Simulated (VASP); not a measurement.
Input of a VASP 6.6.1 run:

The input INCAR:

```
SYSTEM = Sn2Ir
ALGO = Normal
EDIFF = 1E-7
EDIFFG = -0.01
ENCUT = 600
GGA = PS
IBRION = 2
ISIF = 3
ISMEAR = -1
LASPH = .True.
LCHARG = .False.
LREAL = .False.
LWAVE = .False.
NELM = 60
NSW = 40
PREC = Accurate
SIGMA = 0.05
```

KPOINTS

```
k-points
0
Gamma
  6 6 6
  0 0 0
```

POSCAR

```
Sn2Ir
1.0
    0.0000000000      3.1690000000      3.1690000000
    3.1690000000      0.0000000000      3.1690000000
    3.1690000000      3.1690000000      0.0000000000
Ir Sn
1 2
Direct
    0.0000000000      0.0000000000      0.0000000000
    0.7500000000      0.7500000000      0.7500000000
    0.2500000000      0.2500000000      0.2500000000
```

Potentials or basis: VASP PAW PBE potentials, release 64 (Ir, Sn_d).

Run with:

```sh
$ cat potpaw_PBE.64/Ir/POTCAR potpaw_PBE.64/Sn_d/POTCAR > POTCAR
$ mpirun -np 1 vasp_std > vasp.out
```

(1) Predict the relaxed volume.

(2) Predict the space group after relaxing (to 0.05 Å).

Answers

(1) 21.31 Å³/atom.

(2) Fm-3m (No. 225).

Caveat: the PAW data sets were made with another functional, which shifts forces and pressure a little.

Timing: the PBEsol cell relaxation behind this (3 atoms in its input) took 62 s of wall time on one MPI rank of Intel Xeon Platinum 8259CL (Skylake/Cascade Lake). The host was shared with other jobs.
